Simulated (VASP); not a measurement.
## LaFePO: structure and properties in VASP

Aim: relax LaFePO with r2SCAN + rVV10 + U, compute its properties on that cell and hold them against experiment. The steps: full relaxation (r2SCAN + rVV10 + U), second relaxation, single point with fields (r2SCAN + rVV10 + U), band structure (r2SCAN + rVV10 + U) and density of states (r2SCAN + rVV10 + U). The start is a computed cell from the Materials Project.

Calculated with VASP 6.6.1; r2SCAN with rVV10, DFT+U (Fe d 5 eV), spin-polarised from a ferromagnetic start; plane waves and PAW (La, Fe, P, O).

The experiments to compare with:

“Possible unconventional superconductivity in iron-based layered compound LaFePO: Study of heat capacity” (2008, arxiv:0806.3139) quotes from earlier work for LaFePO, tetragonal ZrCuSiAs-type (quoted from an earlier report): lattice constant a (a = b) 0.3964 ± 0.0001 nm [literature value quoted from the authors' earlier report; measurement temperature not …]; lattice constant c (c axis) 0.8512 ± 0.0003 nm [literature value quoted from the authors' earlier report; measurement temperature not …].

### 1. Set-up

Before any relaxation, the start is as follows. The structure is tetragonal, space group P4/nmm (No. 129). The conventional cell has a = 4.069 Å, b = 4.069 Å, c = 9.085 Å, α = 90.00°, β = 90.00°, γ = 90.00°. La has 4 O at 2.38 Å nearest. Nearest to Fe lie 4 P at 2.53 Å. Nearest to P lie 4 Fe at 2.53 Å. Nearest to O lie 4 La at 2.38 Å. Farther neighbours and most contacts between anions are not listed.

Coordinates:

```xyz
8
Lattice="4.0689 0.0000 0.0000 0.0000 4.0689 0.0000 0.0000 0.0000 9.0850" Properties=species:S:1:pos:R:3 pbc="T T T"
La    2.0344    0.0000    1.2278
La    0.0000    2.0344    7.8571
Fe    0.0000    0.0000    4.5425
Fe    2.0344    2.0344    4.5425
P     2.0344    0.0000    6.0484
P     0.0000    2.0344    3.0366
O     0.0000    0.0000    0.0000
O     2.0344    2.0344    0.0000
```

### 2. Full relaxation (r2SCAN + rVV10 + U)

Properties are meant for the cell that this level of theory prefers, so cell and atoms are relaxed first (ISIF = 3) until forces and stress are small; EDIFFG sets the threshold. r2SCAN adds the kinetic-energy density, costs more than a GGA and is run with LASPH. LUSE_VDW switches on a nonlocal correlation term for dispersion. A Hubbard U penalises fractional filling of the localised shell, which semilocal functionals favour.

INCAR

```
SYSTEM = LaFePO
PREC = Accurate
ENCUT = 520
EDIFF = 1E-06
NELM = 150
ISMEAR = 0
SIGMA = 0.05
LREAL = .FALSE.
ALGO = Normal
METAGGA = R2SCAN
LUSE_VDW = .TRUE.
IVDW_NL = 2
BPARAM = 11.95
CPARAM = 0.0093
LASPH = .TRUE.
NBANDS = 46
ISPIN = 2
MAGMOM = 0 0 3 3 0 0 0 0
LDAU = .TRUE.
LDAUTYPE = 2
LDAUL = -1 2 -1 -1
LDAUU = 0 5 0 0
LDAUJ = 0 0 0 0
LDAUPRINT = 1
LMAXMIX = 6
AMIX = 0.2
BMIX = 1E-04
AMIX_MAG = 0.8
BMIX_MAG = 1E-04
LORBIT = 11
LWAVE = .FALSE.
LCHARG = .FALSE.
KPAR = 4
IBRION = 2
NSW = 60
ISIF = 3
EDIFFG = -0.01
```

POSCAR

```
LaFePO
1.0
    4.0688790000      0.0000000000      0.0000000000
    0.0000000000      4.0688790000      0.0000000000
    0.0000000000      0.0000000000      9.0849810000
La Fe P O
2 2 2 2
Direct
    0.5000000000      0.0000000000      0.1351510000
    0.0000000000      0.5000000000      0.8648490000
    0.0000000000      0.0000000000      0.5000000000
    0.5000000000      0.5000000000      0.5000000000
    0.5000000000      0.0000000000      0.6657530000
    0.0000000000      0.5000000000      0.3342470000
    0.0000000000      0.0000000000      0.0000000000
    0.5000000000      0.5000000000      0.0000000000
```

KPOINTS

```
Automatic mesh
0
Gamma
6 6 3
0 0 0
```

The projector-augmented-wave data sets are La, Fe, P and O (PBE family, release 64).

Command:

```console
$ mpirun -np 4 vasp_std
```

The log of the run:

```text
[banner, memory and clock lines left out]
running    4 mpi-ranks, on    1 nodes
 distrk:  each k-point on    1 cores,    4 groups
 distr:  one band on    1 cores,    1 groups

 POSCAR found type information on POSCAR LaFeP O
 POSCAR found :  4 types and       8 ions
|                                                                             |
|               ----> ADVICE to this user running VASP <----                  |
|                                                                             |
|     You have switched on vdW-DFT.                                           |
|     This routine was written and supplied by Jiri Klimes. We recommend      |
|     that you carefully read and cite the following publications:            |
|       J. Klimes, D.R. Bowler, A. Michelides                                 |
|          J. Phys.: Cond Matt. 22 022201 (2010)                              |
|       J. Klimes, D.R. Bowler, A. Michelides                                 |
|          Phys. Rev. B. 83, 195131 (2011)                                    |
|     and references therein.                                                 |
|                                                                             |

|                                                                             |
|               ----> ADVICE to this user running VASP <----                  |
|                                                                             |
|     You enforced a specific xc type in the INCAR file but a different       |
|     [... a line on the potential file left out ...]
|     I HOPE YOU KNOW WHAT YOU ARE DOING!                                     |
|                                                                             |

 LDA part: xc-table for (None), standard interpolation
 POSCAR, INCAR and KPOINTS ok, starting setup
 FFT: planning ... GRIDC
 FFT: planning ... GRID_SOFT
 FFT: planning ... GRID
 WAVECAR not read
 entering main loop
       N       E                     dE             d eps       ncg     rms          rms(c)
Total rVV10 correction in eV:      1.2355917    66.3580883
Total rVV10 correction in eV:      1.2355917    66.3580883
Total rVV10 correction in eV:      1.2355917    66.3580883
Total rVV10 correction in eV:      1.2355917    66.3580883
DAV:   1     0.580368884796E+03    0.58037E+03   -0.22611E+04  3712   0.183E+03
DAV:   2     0.385947108315E+02   -0.54177E+03   -0.48863E+03  4104   0.360E+02
DAV:   3    -0.126737050612E+03   -0.16533E+03   -0.15555E+03  5086   0.195E+02
DAV:   4    -0.150551086036E+03   -0.23814E+02   -0.22843E+02  6610   0.781E+01
DAV:   5    -0.152597312323E+03   -0.20462E+01   -0.20167E+01  6468   0.247E+01    0.300E+01
Total rVV10 correction in eV:      1.2329439    66.3580868
Total rVV10 correction in eV:      1.2329439    66.3580868
Total rVV10 correction in eV:      1.2329439    66.3580868
Total rVV10 correction in eV:      1.2329439    66.3580868
DAV:   6    -0.132639926968E+03    0.19957E+02   -0.20558E+02  6304   0.921E+01    0.488E+01
Total rVV10 correction in eV:      1.2480031    66.3580861
Total rVV10 correction in eV:      1.2480031    66.3580861
Total rVV10 correction in eV:      1.2480031    66.3580861
Total rVV10 correction in eV:      1.2480031    66.3580861
DAV:   7    -0.125753668023E+03    0.68863E+01   -0.12304E+02  6096   0.883E+01    0.175E+01
Total rVV10 correction in eV:      1.2633692    66.3580867
Total rVV10 correction in eV:      1.2633692    66.3580867
Total rVV10 correction in eV:      1.2633692    66.3580867
Total rVV10 correction in eV:      1.2633692    66.3580867
DAV:   8    -0.126968179521E+03   -0.12145E+01   -0.13284E+01  6488   0.233E+01    0.123E+01
Total rVV10 correction in eV:      1.3251130    66.3580987
Total rVV10 correction in eV:      1.3251130    66.3580987
Total rVV10 correction in eV:      1.3251130    66.3580987
Total rVV10 correction in eV:      1.3251130    66.3580987
DAV:   9    -0.127172244978E+03   -0.20407E+00   -0.25915E+01  6296   0.342E+01    0.129E+01
Total rVV10 correction in eV:      1.3300311    66.3581439
Total rVV10 correction in eV:      1.3300311    66.3581439
Total rVV10 correction in eV:      1.3300311    66.3581439
Total rVV10 correction in eV:      1.3300311    66.3581439
DAV:  10    -0.127620669295E+03   -0.44842E+00   -0.41151E+00  6350   0.115E+01    0.136E+01
Total rVV10 correction in eV:      1.3208082    66.3580899
Total rVV10 correction in eV:      1.3208082    66.3580899
Total rVV10 correction in eV:      1.3208082    66.3580899
Total rVV10 correction in eV:      1.3208082    66.3580899
DAV:  11    -0.127087689375E+03    0.53298E+00   -0.22552E+00  6468   0.858E+00    0.100E+01
Total rVV10 correction in eV:      1.3231345    66.3581029
Total rVV10 correction in eV:      1.3231345    66.3581029
Total rVV10 correction in eV:      1.3231345    66.3581029
Total rVV10 correction in eV:      1.3231345    66.3581029
DAV:  12    -0.127382799411E+03   -0.29511E+00   -0.28913E+00  6384   0.793E+00    0.701E+00
Total rVV10 correction in eV:      1.3303109    66.3581129
Total rVV10 correction in eV:      1.3303109    66.3581129
Total rVV10 correction in eV:      1.3303109    66.3581129
Total rVV10 correction in eV:      1.3303109    66.3581129
DAV:  13    -0.127740771176E+03   -0.35797E+00   -0.65154E-01  5840   0.543E+00    0.519E+00
Total rVV10 correction in eV:      1.3267737    66.3580871
Total rVV10 correction in eV:      1.3267737    66.3580871
Total rVV10 correction in eV:      1.3267737    66.3580871
Total rVV10 correction in eV:      1.3267737    66.3580871
DAV:  14    -0.127878377814E+03   -0.13761E+00   -0.12933E+00  5392   0.100E+01    0.225E+00
Total rVV10 correction in eV:      1.3335748    66.3580979
Total rVV10 correction in eV:      1.3335748    66.3580979
Total rVV10 correction in eV:      1.3335748    66.3580979
Total rVV10 correction in eV:      1.3335748    66.3580979
DAV:  15    -0.128009542287E+03   -0.13116E+00   -0.48493E-01  6272   0.383E+00    0.155E+00
Total rVV10 correction in eV:      1.3413970    66.3581318
Total rVV10 correction in eV:      1.3413970    66.3581318
Total rVV10 correction in eV:      1.3413970    66.3581318
Total rVV10 correction in eV:      1.3413970    66.3581318
DAV:  16    -0.128062429345E+03   -0.52887E-01   -0.12735E-01  5840   0.332E+00    0.100E+00
Total rVV10 correction in eV:      1.3452687    66.3581534
Total rVV10 correction in eV:      1.3452687    66.3581534
Total rVV10 correction in eV:      1.3452687    66.3581534
Total rVV10 correction in eV:      1.3452687    66.3581534
DAV:  17    -0.128098851029E+03   -0.36422E-01   -0.89707E-02  5864   0.226E+00    0.623E-01
Total rVV10 correction in eV:      1.3469268    66.3581751
[...]
Total rVV10 correction in eV:      1.3482383    66.3583438
Total rVV10 correction in eV:      1.3482383    66.3583438
Total rVV10 correction in eV:      1.3482383    66.3583438
DAV:   1    -0.128226215542E+03   -0.11048E+00   -0.40248E+00  5346   0.152E+01    0.290E+00
Total rVV10 correction in eV:      1.3408615    66.3583466
Total rVV10 correction in eV:      1.3408615    66.3583466
Total rVV10 correction in eV:      1.3408615    66.3583466
Total rVV10 correction in eV:      1.3408615    66.3583466
DAV:   2    -0.128159477913E+03    0.66738E-01   -0.27279E-01  6136   0.510E+00    0.163E+00
Total rVV10 correction in eV:      1.3359225    66.3583637
Total rVV10 correction in eV:      1.3359225    66.3583637
Total rVV10 correction in eV:      1.3359225    66.3583637
Total rVV10 correction in eV:      1.3359225    66.3583637
DAV:   3    -0.128132541035E+03    0.26937E-01   -0.76025E-02  5934   0.178E+00    0.973E-01
Total rVV10 correction in eV:      1.3323030    66.3583916
Total rVV10 correction in eV:      1.3323030    66.3583916
Total rVV10 correction in eV:      1.3323030    66.3583916
Total rVV10 correction in eV:      1.3323030    66.3583916
DAV:   4    -0.128119644891E+03    0.12896E-01   -0.19674E-02  6208   0.118E+00    0.533E-01
Total rVV10 correction in eV:      1.3300922    66.3584117
Total rVV10 correction in eV:      1.3300922    66.3584117
Total rVV10 correction in eV:      1.3300922    66.3584117
Total rVV10 correction in eV:      1.3300922    66.3584117
DAV:   5    -0.128116527815E+03    0.31171E-02   -0.12226E-02  6704   0.702E-01    0.293E-01
Total rVV10 correction in eV:      1.3305370    66.3583882
Total rVV10 correction in eV:      1.3305370    66.3583882
Total rVV10 correction in eV:      1.3305370    66.3583882
Total rVV10 correction in eV:      1.3305370    66.3583882
DAV:   6    -0.128116673198E+03   -0.14538E-03   -0.17907E-03  6414   0.255E-01    0.169E-01
Total rVV10 correction in eV:      1.3306112    66.3583639
Total rVV10 correction in eV:      1.3306112    66.3583639
Total rVV10 correction in eV:      1.3306112    66.3583639
Total rVV10 correction in eV:      1.3306112    66.3583639
DAV:   7    -0.128116746679E+03   -0.73481E-04   -0.64735E-04  6602   0.135E-01    0.695E-02
Total rVV10 correction in eV:      1.3309266    66.3583515
Total rVV10 correction in eV:      1.3309266    66.3583515
Total rVV10 correction in eV:      1.3309266    66.3583515
Total rVV10 correction in eV:      1.3309266    66.3583515
DAV:   8    -0.128116796656E+03   -0.49976E-04   -0.23305E-04  6932   0.843E-02    0.367E-02
Total rVV10 correction in eV:      1.3308992    66.3583446
Total rVV10 correction in eV:      1.3308992    66.3583446
Total rVV10 correction in eV:      1.3308992    66.3583446
Total rVV10 correction in eV:      1.3308992    66.3583446
DAV:   9    -0.128116770431E+03    0.26225E-04   -0.53891E-04  6376   0.114E-01    0.233E-02
Total rVV10 correction in eV:      1.3308985    66.3583436
Total rVV10 correction in eV:      1.3308985    66.3583436
Total rVV10 correction in eV:      1.3308985    66.3583436
Total rVV10 correction in eV:      1.3308985    66.3583436
DAV:  10    -0.128116777849E+03   -0.74177E-05   -0.73365E-04  6378   0.157E-01    0.214E-02
Total rVV10 correction in eV:      1.3308780    66.3583344
Total rVV10 correction in eV:      1.3308780    66.3583344
Total rVV10 correction in eV:      1.3308780    66.3583344
Total rVV10 correction in eV:      1.3308780    66.3583344
DAV:  11    -0.128116800106E+03   -0.22258E-04   -0.10066E-04  7216   0.382E-02    0.181E-02
Total rVV10 correction in eV:      1.3308442    66.3583284
Total rVV10 correction in eV:      1.3308442    66.3583284
Total rVV10 correction in eV:      1.3308442    66.3583284
Total rVV10 correction in eV:      1.3308442    66.3583284
DAV:  12    -0.128116807363E+03   -0.72567E-05   -0.10892E-05  5960   0.146E-02    0.154E-02
Total rVV10 correction in eV:      1.3308177    66.3583272
Total rVV10 correction in eV:      1.3308177    66.3583272
Total rVV10 correction in eV:      1.3308177    66.3583272
Total rVV10 correction in eV:      1.3308177    66.3583272
DAV:  13    -0.128116808487E+03   -0.11243E-05   -0.42272E-06  5138   0.112E-02    0.138E-02
Total rVV10 correction in eV:      1.3308089    66.3583258
Total rVV10 correction in eV:      1.3308089    66.3583258
Total rVV10 correction in eV:      1.3308089    66.3583258
Total rVV10 correction in eV:      1.3308089    66.3583258
DAV:  14    -0.128116809227E+03   -0.73912E-06   -0.40766E-07  3100   0.520E-03
Total rVV10 correction in eV:      1.3307461    66.3583080
Total rVV10 correction in eV:      1.3307461    66.3583080
Total rVV10 correction in eV:      1.3307461    66.3583080
Total rVV10 correction in eV:      1.3307461    66.3583080
Total rVV10 correction in eV:      1.3307997    66.3583232
Total rVV10 correction in eV:      1.3307997    66.3583232
Total rVV10 correction in eV:      1.3307997    66.3583232
Total rVV10 correction in eV:      1.3307997    66.3583232
   2 F= -.12811681E+03 E0= -.12811643E+03  d E =-.107289E-02  mag=     7.9838
[... from here on, the cycles between the ionic steps are left out ...]
   3 F= -.12812254E+03 E0= -.12812235E+03  d E =-.680764E-02  mag=     7.9935
   4 F= -.12812254E+03 E0= -.12812235E+03  d E =-.680554E-02  mag=     7.9936
   5 F= -.12812342E+03 E0= -.12812322E+03  d E =-.882965E-03  mag=     7.9929
   6 F= -.12812363E+03 E0= -.12812341E+03  d E =-.108433E-02  mag=     7.9926
   7 F= -.12812365E+03 E0= -.12812343E+03  d E =-.110908E-02  mag=     7.9924
   8 F= -.12812370E+03 E0= -.12812348E+03  d E =-.476315E-04  mag=     7.9924
   9 F= -.12812370E+03 E0= -.12812348E+03  d E =-.536771E-04  mag=     7.9924
  10 F= -.12812370E+03 E0= -.12812348E+03  d E =-.467669E-04  mag=     7.9924
 curvature:   7.56 expect dE= 0.634E-03 dE for cont linesearch  0.660E-04
 ZBRENT: bracketing found
 ZBRENT: interpolating
 opt :   1.4964  next Energy=  -128.123705 (dE=-0.541E-04)
 bond charge predicted
       N       E                     dE             d eps       ncg     rms          rms(c)
Total rVV10 correction in eV:      1.3356643    66.3583127
Total rVV10 correction in eV:      1.3356643    66.3583127
Total rVV10 correction in eV:      1.3356643    66.3583127
Total rVV10 correction in eV:      1.3356643    66.3583127
DAV:   1    -0.128123705680E+03   -0.73127E-05   -0.12082E-03  5838   0.209E-01    0.359E-02
Total rVV10 correction in eV:      1.3357389    66.3583125
Total rVV10 correction in eV:      1.3357389    66.3583125
Total rVV10 correction in eV:      1.3357389    66.3583125
Total rVV10 correction in eV:      1.3357389    66.3583125
DAV:   2    -0.128123706450E+03   -0.76961E-06   -0.10208E-04  5768   0.752E-02    0.172E-02
Total rVV10 correction in eV:      1.3357763    66.3583122
Total rVV10 correction in eV:      1.3357763    66.3583122
Total rVV10 correction in eV:      1.3357763    66.3583122
Total rVV10 correction in eV:      1.3357763    66.3583122
DAV:   3    -0.128123706008E+03    0.44113E-06   -0.13028E-05  6138   0.256E-02    0.987E-03
Total rVV10 correction in eV:      1.3358094    66.3583117
Total rVV10 correction in eV:      1.3358094    66.3583117
Total rVV10 correction in eV:      1.3358094    66.3583117
Total rVV10 correction in eV:      1.3358094    66.3583117
DAV:   4    -0.128123705756E+03    0.25256E-06   -0.14717E-06  3918   0.115E-02
Total rVV10 correction in eV:      1.3358620    66.3583108
Total rVV10 correction in eV:      1.3358620    66.3583108
Total rVV10 correction in eV:      1.3358620    66.3583108
Total rVV10 correction in eV:      1.3358620    66.3583108
Total rVV10 correction in eV:      1.3358378    66.3583112
Total rVV10 correction in eV:      1.3358378    66.3583112
Total rVV10 correction in eV:      1.3358378    66.3583112
Total rVV10 correction in eV:      1.3358378    66.3583112
  11 F= -.12812371E+03 E0= -.12812349E+03  d E =-.548079E-04  mag=     7.9925
 curvature:  -0.04 expect dE=-0.249E-05 dE for cont linesearch -0.921E-08
 trial: gam= 0.82882 g(F)=  0.644E-05 g(S)=  0.503E-04 ort =-0.410E-05 (trialstep = 0.862E+00)
 search vector abs. value=  0.105E-03
 reached required accuracy - stopping structural energy minimisation
```

It took 68 min on 4 MPI ranks of Intel Xeon Platinum 8259CL at 2.50GHz (Skylake/Cascade Lake), shared host; peak memory 2.8 GiB.

Lines that name or quote the potential files are left out of all logs, and their timing lines are given in words.

[end of part 1 of 6]

[Lines on the potential files, build, host, timing and source positions are cut from VASP's logs without a mark.]

[Logs are printed without paths, hosts, clocks, repeated set-up lines and the standing remarks that a program may print on its own settings, such as how far it seeks lower states.]

[Hosts, paths, dates, database ids (printed as entryN), source tags and the programs' standing remarks are cut or masked in the printed files.]

[A measured line is paired with the nearest computed mode of its activity, which favours agreement.]

[In band tables of VASP the shares of atoms and orbitals are scaled to a sum of 1 inside the atoms' spheres.]
